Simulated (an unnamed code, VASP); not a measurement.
# TaIn17W3O36 (Ta_In) in two plane-wave programs

Wanted: the spread between two codes on one cell, functional and k mesh. The cell is taken from a series of runs on this material, whose earlier steps may have relaxed, scaled, displaced or heated it; both programs get it as it stands.

Method: plane waves, with VASP 6.6.1 beside it; r2SCAN, in the unnamed code.

## (1) Set-up

The cell holds 57 atoms: 17 In, 1 Ta, 3 W and 36 O. Cell: a = 9.520 Å, b = 9.520 Å, c = 8.949 Å, α = 90.0°, β = 90.0°, γ = 120.0°. It derives from In6WO12 (In6WO12 (R-3)). Nearest the centre at fractional (0.633, 0.550, 0.689): Ta18 at 0.14 Å, O33 at 1.92 Å, O38 at 2.00 Å, O24 at 2.00 Å, O56 at 2.05 Å, O53 at 2.09 Å, O26 at 2.10 Å, O47 at 2.45 Å.

As a file:

```xyz
57
Lattice="9.5199 0.0000 0.0000 -4.7599 8.2445 0.0000 0.0000 0.0000 8.9494" Properties=species:S:1:pos:R:3 pbc="T T T"
In   -0.8861    3.4684    0.1994
In    3.8906    0.6415    6.1799
In    3.9400    6.1462    3.1050
In   -1.3343    7.2681    0.2208
In    8.2042    1.7765    3.1537
In    2.2102    0.2591    3.2015
In    2.2125    5.7616    0.2132
In    6.9308    3.0876    6.1277
In    0.8645    2.0693    5.7762
In    0.8791    7.5559    2.7856
In    5.5576    4.8381    8.8287
In   -3.4166    6.4466    5.8038
In    1.3441    3.7339    2.8251
In    6.1237    1.0041    8.7174
In   -2.2401    5.2066    2.8324
In    2.5317    2.4429    8.8091
In    2.5603    8.0199    5.7259
Ta    3.2867    4.5021    6.1157
W     0.0064    0.0154    8.9080
W     0.0098    5.4865    5.9828
W     4.7544    2.7110    3.0165
O    -0.8315    3.7146    2.4817
O     3.9067    0.9552    8.4028
O     3.7933    6.3524    5.4247
O    -1.1301    7.1153    2.4620
O     3.5909    4.3631    8.2505
O     8.3693    1.6849    5.3933
O     1.9658    0.1919    5.4411
O     2.0079    5.6615    2.4491
O     6.7004    2.9964    8.3453
O     0.8631    1.8080    3.5375
O     0.8714    7.3211    0.5394
O     5.3204    4.4755    6.4164
O    -3.6358    6.6281    3.5994
O     1.1380    3.8635    0.5638
O     5.8851    1.1250    6.4872
O    -2.0055    5.3238    0.5819
O     2.8735    2.6279    6.4658
O     2.8007    8.0774    3.5093
O    -0.5660    3.9537    6.9921
O     4.1098    1.2260    4.0421
O     4.0609    6.7428    0.9875
O    -1.6811    5.2589    4.9984
O     3.1560    2.6825    1.9569
O     3.1720    8.1826    7.8339
O    -3.8678    6.8534    7.8752
O     1.2877    4.1799    5.0074
O     5.6673    1.4831    1.8933
O     0.7860    1.4410    7.8600
O     0.6936    6.9302    4.9370
O     5.3118    4.3639    2.0310
O     1.6006    0.1340    1.0662
O     1.7768    5.5312    7.0065
O     6.3802    2.9066    4.0066
O    -0.9382    6.8029    7.0409
O     3.8302    3.9946    4.2356
O     8.5762    1.3542    1.0136
```

## (2) the unnamed code: single point, r2SCAN

The unnamed code runs on its default PAW (the set named soft_2) files.

A single point takes one fixed geometry, so differences don't come from the geometry; what else differs is listed under the comparison.

The input, input.yaml:

```yaml
crystal:
  checkpoint: "../q0_M2.relax.run"
  host: checkpoint
basis:
  ecutwfc: 500
  xc_grid: 2
hamiltonian:
  xc: r2scan
kpoints:
  mp_grid: { grid: [1, 1, 1], shift: [0.25, 0.25, 0.25] }
magnetization:
  spin_polarized: true
  initial_magnetization: 2
  spin_locking: { lock_magnetization: hard }
scf:
  occupations: { method: fermi_dirac, width: 0.01 }
  max_iter: 60
output:
  forces: true
  eigenvalues: true
  charged_corrections:
    epsilon: [5.58, 5.58, 5.24]
    static_epsilon: [50.41, 50.41, 19.21]
    defect_position: [0.633269, 0.549593, 0.689131]
  eigenstates: { localisation: true }
  populations: true
  efg: {}
  band_densities: [{ bands: [v1, v1] }, { bands: [c1, c1] }]
  write_density: true
  write_potential: true
  volumetric_format: npy
checkpoint:
  write: "../q0_M2.r2scan.run"
  compress: false
  write_wavefunctions: false
  write_every: 100000
```

Started as:

```sh
> dft run input.yaml --threads 4 --pin off --max-ram 7536MiB --backend cpu --events-out ev --progress --plain --runs-dir out
```

Numbers of over 12 decimals in the logs are rounded to 6 here.

What it wrote:

```text
Warning: This run holds its total moment fixed (magnetization.spin_locking.lock_magnetization: hard) and mixes its density by anderson or broyden (scf.mixing.algorithm, typed or taken by auto). Slabs with a fixed moment have converged under broyden above another state at the same moment, at the default mixing steps and at smaller ones, and under scf.lower_state_search: standard, light or off a state that such a mixer [...]
crystal.checkpoint: the structure is that of <dir>, a `relax` run, at its step 14: its result, under pbesol at a charge of 0 e; 57 atoms read, 2 with a starting moment; this deck's functional is r2scan; this run starts in the magnetic order that was found there; no density is read with it (checkpoint.read); crystal.structure_sha256 for this input is
In, Ta, W: output.efg is read without spin–orbit coupling, which moves field gradients at and beside such atoms by some per cent and up to a factor of two; PAW files take it under magnetization.noncollinear and magnetization.spin_orbit
Engine: dft, aarch64-unknown-linux-gnu
Pseudopotentials: kind: paw
Pseudopotential: In, paw, valence charge 13, recommended cutoff 500 eV (meta_gga), In.paw
Pseudopotential: Ta, paw, valence charge 13, recommended cutoff 500 eV (meta_gga), Ta.paw
Pseudopotential: W, paw, valence charge 14, recommended cutoff 500 eV (meta_gga), W.paw
Pseudopotential: O, paw, valence charge 6, recommended cutoff 500 eV (meta_gga), O.paw
Functional definition: r2SCAN
  parameter k0 = 0.174
  parameter k1 = 0.065
  parameter a1 = 4.9479
  exchange = r2scan_x(k0 = k0, k1 = k1, a1 = a1)
  correlation = r2scan_c
Crystal: 57 atoms, lattice volume = 702.406 Å³
Basis set: ecut = 500 eV, 17847 PW (Γ), exchange–correlation on 144×144×144 points (8 copies of the dense FFT grid, shifted against one another)
Bands: 304, of which v1, the nominal top of the filled ones, is band 246 counted from 1 (245 counted from 0)
Symmetry: 1 space group operations
Space group: P1 (ITA 1), of the structure as read, at distance tolerance 8.9e-5 Å
Magnetic group: BNS 1.1 (UNI 1), of the structure as read, at distance tolerance 8.9e-5 Å
k-points: 1
Non-local potential: In, projectors of the file, l = 0: 2, l = 1: 2, l = 2: 2, l = 3: 2
Non-local potential: Ta, projectors of the file, l = 0: 3, l = 1: 2, l = 2: 2, l = 3: 1
Non-local potential: W, projectors of the file, l = 0: 3, l = 1: 2, l = 2: 2, l = 3: 1
Non-local potential: O, projectors of the file, l = 0: 2, l = 1: 2, l = 2: 1
PAW form: soft (Blöchl's): semilocal exchange-correlation on the pseudo side does not see the compensation charge
PAW frozen core: In, regenerated for the run's functional (the file was generated under x = pbe(κ = 0.804, μ = 0.219515), c = pbe(β = 0.066725))
PAW frozen core: Ta, regenerated for the run's functional (the file was generated under x = pbe(κ = 0.804, μ = 0.219515), c = pbe(β = 0.066725))
PAW frozen core: W, regenerated for the run's functional (the file was generated under x = pbe(κ = 0.804, μ = 0.219515), c = pbe(β = 0.066725))
PAW frozen core: O, regenerated for the run's functional (the file was generated under x = pbe(κ = 0.804, μ = 0.219515), c = pbe(β = 0.066725))
PAW one-centre angular grid: In, 590 points (default); XC on 289 of its mesh's 2783 points in the sphere
PAW one-centre angular grid: Ta, 590 points (default); XC on 160 Gauss nodes
PAW one-centre angular grid: W, 590 points (default); XC on 160 Gauss nodes
PAW one-centre angular grid: O, 302 points (default); XC on 160 Gauss nodes
Initial density: superposition of atomic densities (chi_scale 0.1, normalization cell, long waves kept (reshape's long-wave potential 0.17 eV rms))
Starting moments: Σ|m| = 2 μB on 2 of 57 sites
Initial wavefunctions: pseudopotential atomic-orbital guess
Functional: x = r2scan, c = r2scan; τ floored in thin density (d = 2e-4 eV/Å³)
SCF iter   1: F=—  HF=-157037.632150 eV  |F-HF|=—  |Δ(HF+E_count)|=         —  Δρ=4.82e-2 (↑4.82e-2 ↓4.59e-2)  dr2=7.85e1  dr2_τ=1.41e0  dr2_m=1.82e-1  M=2.000 μB ∫|m|=2.364 μB  β_m=1.00  ethr=3.10e-3  ⟨swp⟩=6.0  Hψ=2262  notcnv=0
preconditioner: auto → Resta (q_TF=auto, 2.571 Å⁻¹)  ε∞=4.2  [insulator: Δε(μ)=0.073 eV  Ē_g=16.810 eV  σ=0.010 eV  W_gap=0.95  n_scr=198 (ndim 8)  ℏωp=30.0 eV  f_vac=0.000  D(μ)=4.98/eV (n_scr^D=20)  ε∞_Penn≈4.2]
[...]
electrostatic potential = -627.801833 V   contact ρ = 2152.690579 e/Å³   contact ρ_s (e/Å³): all electrons -0.002301, valence -0.010816
  atom  55  O  V_zz =    -3.881462   η = 0.3919   by run symmetry: allowed
            electrostatic potential = -627.905847 V   contact ρ = 2152.563724 e/Å³   contact ρ_s (e/Å³): all electrons +0.159058, valence +0.216010
  atom  56  O  V_zz =    +3.594205   η = 0.8896   by run symmetry: allowed
            electrostatic potential = -627.798942 V   contact ρ = 2151.931888 e/Å³   contact ρ_s (e/Å³): all electrons -0.002850, valence -0.003975
  atom  57  O  V_zz =    -3.545564   η = 0.1266   by run symmetry: allowed
            electrostatic potential = -627.862691 V   contact ρ = 2152.612838 e/Å³   contact ρ_s (e/Å³): all electrons +0.068923, valence +0.060913
--- Band table (eV) ---
  k-point 0 ↑: bands = [... 242 lower, 8.7512, 8.7853, 8.8204, 11.7180, 12.1318, 12.2999, 12.4772, 12.5627, ... 54 higher]
  k-point 0 ↓: bands = [... 242 lower, 8.7617, 8.7947, 8.8299, 12.5759, 12.6721, 12.7577, 12.8657, 12.9044, ... 54 higher]
--- Löwdin populations: 57 sites ---
  site symbol       q [e]    m [muB]
     0     In     11.7457     0.0207
     1     In     11.7365     0.0092
     2     In     11.7456     0.0152
     3     In     11.7398     0.0135
     4     Ta     11.0879     0.0370
     5     In     11.7316     0.0061
     6     In     11.7263     0.0043
     7     In     11.7414     0.0104
     8     In     11.7326     0.0095
     9     In     11.7383     0.0080
    10     In     11.7412     0.0227
    11     In     11.7627     0.0321
    12     In     11.7671     0.0529
    13     In     11.7423     0.0066
    14     In     11.7386     0.0184
    15     In     11.7327     0.0070
    16     In     11.7339     0.0112
    17     In     11.7355     0.0053
    18      W     12.0726     0.4337
    19      W     12.1627     0.7862
    20      W     12.0586     0.3086
    21      O      6.7889     0.0055
    22      O      6.7847     0.0053
    23      O      6.7651     0.0060
[...]
49      O      6.7194    -0.0096
    50      O      6.7613    -0.0017
    51      O      6.7420    -0.0001
    52      O      6.7202     0.0065
    53      O      6.7210    -0.0052
    54      O      6.7382     0.0373
    55      O      6.7217    -0.0008
    56      O      6.7398    -0.0010
  spilling = 0.003637 (of n_electrons = 492.000000)
--- Band densities, each state counted as filled ---
  window                                       electrons  max residual (eV)  cut levels
  bands: [v1, v1]                    1.000000 + 1.000000             2.1e-5           0
  bands: [c1, c1]                    1.000000 + 1.000000             2.1e-5           0
```

It took 3.3 min on 4 threads of Arm Neoverse V1, shared host; peak memory 3.2 GiB.

## (3) VASP: single point, r2SCAN

The same cell, functional, mesh and smearing now go to VASP, with its own data sets.

Lines of VASP's logs that name or quote its potential files are left out.

The input, INCAR:

```
SYSTEM = TaIn17W3O36
PREC = Accurate
ENCUT = 580
EDIFF = 1E-06
NELM = 200
ISMEAR = -1
SIGMA = 0.01
LREAL = Auto
ALGO = Normal
METAGGA = R2SCAN
LASPH = .TRUE.
NBANDS = 272
ISPIN = 2
MAGMOM = 0 0 0 0 0 0 0 0 0 0 0.01 0.01 0 0 0 0 0 0.02 0.22 0.38 0.16 0.01 0.01 0.01 0 0.01 0 0.01 0 0.01 0 0.01 0.01 0.01 0.01 0 0.01 0 0 -0.01 0.01 0 0.01 -0 0 0.01 0.02 -0 0 -0.01 -0 0 0.01 -0 0.03 0 -0
LMAXMIX = 4
LORBIT = 11
LWAVE = .FALSE.
LCHARG = .FALSE.
ISIF = 2
ISYM = 0
NUPDOWN = 2
GGA_COMPAT = .FALSE.
LMIXTAU = .TRUE.
NCORE = 2
```

The input, POSCAR:

```
TaIn17W3O36
1.0
    9.5198765150      0.0000000000      0.0000000000
   -4.7599382575      8.2444549029      0.0000000460
    0.0000000000     -0.0000000499      8.9494161692
In Ta W O
17 1 3 36
Direct
    0.1172744114      0.4206996551      0.0222754158
    0.4475858018      0.0778156643      0.6905418216
    0.7866212765      0.7454956485      0.3469498180
    0.3006282469      0.8815797207      0.0246760760
    0.9695363998      0.2154733870      0.3523951680
    0.2478780237      0.0314224198      0.3577368673
    0.5818276423      0.6988454253      0.0238202859
    0.9152872899      0.3745089352      0.6847039503
    0.2163135811      0.2509971449      0.6454262073
    0.5505847947      0.9164856837      0.3112637263
    0.8771998963      0.5868309614      0.9865159723
    0.0320715118      0.7819316122      0.6485126583
    0.3676389369      0.4529018599      0.3156727670
    0.7041456216      0.1217871407      0.9740745768
    0.0804562948      0.6315299079      0.3164903816
    0.4140887932      0.2963028524      0.9843264565
    0.7553313324      0.9727681930      0.6398079778
    0.6182832995      0.5460727051      0.6833659409
    0.0016051845      0.0018718602      0.9953732771
    0.3337620439      0.6654751366      0.6685082989
    0.6638308761      0.3288258352      0.3370609548
    0.1379316818      0.4505608279      0.2773046407
    0.4683017002      0.1158560947      0.9389244103
    0.7837121020      0.7705061753      0.6061521783
    0.3128106314      0.8630461625      0.2751011945
    0.6418049120      0.5292106841      0.9219052621
    0.9813306152      0.2043725453      0.6026453430
    0.2181255643      0.0232725715      0.6079812722
    0.5542690992      0.6866995835      0.2736618688
    0.8855560566      0.3634483171      0.9324982392
    0.2003126282      0.2193007777      0.3952820909
    0.5355419087      0.8880047144      0.0602710019
    0.8302988489      0.5428453404      0.7169663005
    0.0200579188      0.8039410830      0.4021956116
    0.3538517740      0.4686160315      0.0629949615
    0.6864208341      0.1364605428      0.7248691870
    0.1122069239      0.6457422706      0.0650161921
    0.4612109505      0.3187450713      0.7224839152
    0.7840629930      0.9797361149      0.3921276624
    0.1803232318      0.4795592677      0.7812923518
    0.5060586014      0.1487018918      0.4516591710
    0.8355079253      0.8178644265      0.1103461190
    0.1423427688      0.6378702697      0.5585203402
    0.4942047403      0.3253751482      0.2186665730
    0.8294526108      0.9925009469      0.8753554603
    0.0093497348      0.8312740609      0.8799704440
    0.3887582714      0.5069915423      0.5595208976
    0.6852539310      0.1798875118      0.2115534606
    0.1699566870      0.1747890896      0.8782730084
    0.4931536135      0.8405837611      0.5516508300
    0.8226240357      0.5293114584      0.2269424142
    0.1762615037      0.0162538299      0.1191373548
    0.5220918128      0.6708977613      0.7828992829
    0.8464722896      0.3525517147      0.4476979084
    0.3140281721      0.8251515184      0.7867480796
    0.6446001373      0.4845208854      0.4732829168
    0.9829976217      0.1642510036      0.1132567096
```

The input, KPOINTS:

```
Points of the shifted mesh
1
Reciprocal
 0.2500000000  0.2500000000  0.2500000000 1
```

Potentials, in the order of the species: In_d, Ta_pv, W and O (PBE family, release 64).

Started as:

```sh
> mpirun -np 8 vasp_std
```

What it wrote:

```text
[banner, memory and clock lines left out]
running    8 mpi-ranks, on    1 nodes
[...]
|                                                                             |
|               ----> ADVICE to this user running VASP <----                  |
|                                                                             |
|     You enforced a specific xc type in the INCAR file but a different       |
|     [... a line on the potential file left out ...]
|     I HOPE YOU KNOW WHAT YOU ARE DOING!                                     |
|                                                                             |

 LDA part: xc-table for (None), standard interpolation
 POSCAR, INCAR and KPOINTS ok, starting setup
[...]
entering main loop
       N       E                     dE             d eps       ncg     rms          rms(c)
DAV:   1     0.856440344875E+04    0.85644E+04   -0.21077E+05  1088   0.256E+03
DAV:   2     0.149186530144E+04   -0.70725E+04   -0.68210E+04  1088   0.793E+02
DAV:   3    -0.720110347094E+03   -0.22120E+04   -0.20730E+04  1112   0.361E+02
DAV:   4    -0.109223926278E+04   -0.37213E+03   -0.36237E+03  1464   0.145E+02
[...]
DAV:  22    -0.913874724723E+03   -0.14095E-04   -0.92851E-06  1048   0.119E-02    0.125E-02
DAV:  23    -0.913874728054E+03   -0.33316E-05   -0.56556E-06   888   0.725E-03    0.760E-03
DAV:  24    -0.913874727939E+03    0.11567E-06   -0.18078E-06   616   0.501E-03
   1 F= -.91387473E+03 E0= -.91387470E+03  d E =-.613493E-04  mag=     2.0000
```

Hardware: 8 MPI ranks of Intel Xeon Platinum 8259CL at 2.50GHz (Skylake/Cascade Lake), shared host.

OUTCAR, selected parts (step 3):

```text
  FREE ENERGIE OF THE ION-ELECTRON SYSTEM (eV)
  ---------------------------------------------------
  free  energy   TOTEN  =      -913.8747279386 eV

  energy  without entropy=     -913.8746665892  energy(sigma->0) =     -913.87469726

 magnetization (x)
# of ion       s       p       d       tot
------------------------------------------
    1        0.011   0.002   0.001   0.014
    2        0.004   0.001   0.000   0.005
    3        0.009   0.001   0.001   0.011
    4        0.007   0.002   0.000   0.009
    5        0.003   0.001   0.000   0.004
    6        0.002   0.001   0.000   0.003
    7        0.004   0.002   0.000   0.006
    8        0.004   0.001  -0.000   0.005
    9        0.004   0.001   0.000   0.006
   10        0.011   0.003   0.001   0.015
   11        0.019   0.002   0.001   0.022
   12        0.025   0.009   0.002   0.036
   13        0.004   0.001   0.001   0.006
[...]
--------------------------------------------------
tot          0.174   0.150   1.564   1.887
```

The magnetic state follows from one typed start and may not be the lowest. The data set W keeps the semicore shell frozen, which is cheaper and a little less accurate.

## (4) Side by side

Known differences besides the potentials themselves: VASP starts from the moments at which the unnamed code ended; VASP keeps PBE cores, the unnamed code makes them for the functional; the data sets hold 492 valence electrons in the unnamed code (on its default PAW (the set named soft_2) files) and 466 in VASP; the cutoff is 500 eV in the unnamed code and 580 eV in VASP (PREC = Accurate, projectors in real space); site moments are counted in spheres of each program's own size. Total energies have different zeros and are not compared.

Both answers:

```
                             quantity  unnamed  VASP  difference
total moment, fixed by the input (μB)    2.00  2.00        0.00
                   moment on W20 (μB)    0.38  0.79       -0.41
                   moment on W19 (μB)    0.22  0.45       -0.22
                   moment on W21 (μB)    0.16  0.32       -0.17
```

Forces on 9 of the 57 atoms, those with the largest forces and the largest differences (eV/Å; atoms numbered as in POSCAR):

```
atom         unnamed x, y, z            VASP x, y, z
 W20    0.204, -0.123, 0.044    0.265, -0.146, 0.026
 O41  -0.094, -0.115, -0.015   -0.113, -0.197, 0.024
 O43  -0.436, -0.014, -0.070  -0.490, -0.047, -0.099
 O46   0.212, -0.252, -0.171   0.259, -0.303, -0.210
 O48   0.099, -0.140, -0.028   0.161, -0.204, -0.076
 O49    0.163, 0.279, -0.060    0.185, 0.342, -0.093
 O52    0.270, -0.009, 0.050     0.332, 0.008, 0.078
 O55    -0.266, 0.312, 0.128    -0.317, 0.356, 0.176
 O57    -0.146, 0.271, 0.020    -0.203, 0.317, 0.045
```

The forces differ by 26 meV/Å r.m.s., which is 23.8 % of the r.m.s. force of 0.109 eV/Å (both taken over all components). The total moments and the pattern agree; the site moments differ because the programs count them in spheres of different size.

## (5) Results

```json
{
  "r.m.s. force difference (single point, r2SCAN)": "26 meV/Å"
}
```

What this shows: The r.m.s. force difference is 26 meV/Å (single point, r2SCAN), beyond the 12 meV/Å picked in this series as the mark of a large difference. The data sets hold unlike numbers of valence electrons (492 in the unnamed code and 466 in VASP), so part of the differences may come from the potentials. What causes the difference of the single point, r2SCAN pair stays open here. How closely two codes agree says nothing of how well the functional describes the real material.

[Lines on the potential files, build, host, timing and source positions are cut from VASP's logs without a mark.]

[Logs are printed without paths, hosts, clocks, repeated set-up lines and the standing remarks that a program may print on its own settings, such as how far it seeks lower states.]

[Hosts, paths, dates, database ids (printed as entryN), source tags and the programs' standing remarks are cut or masked in the printed files.]

[VASP runs that did not converge can be left out without a line of their own.]
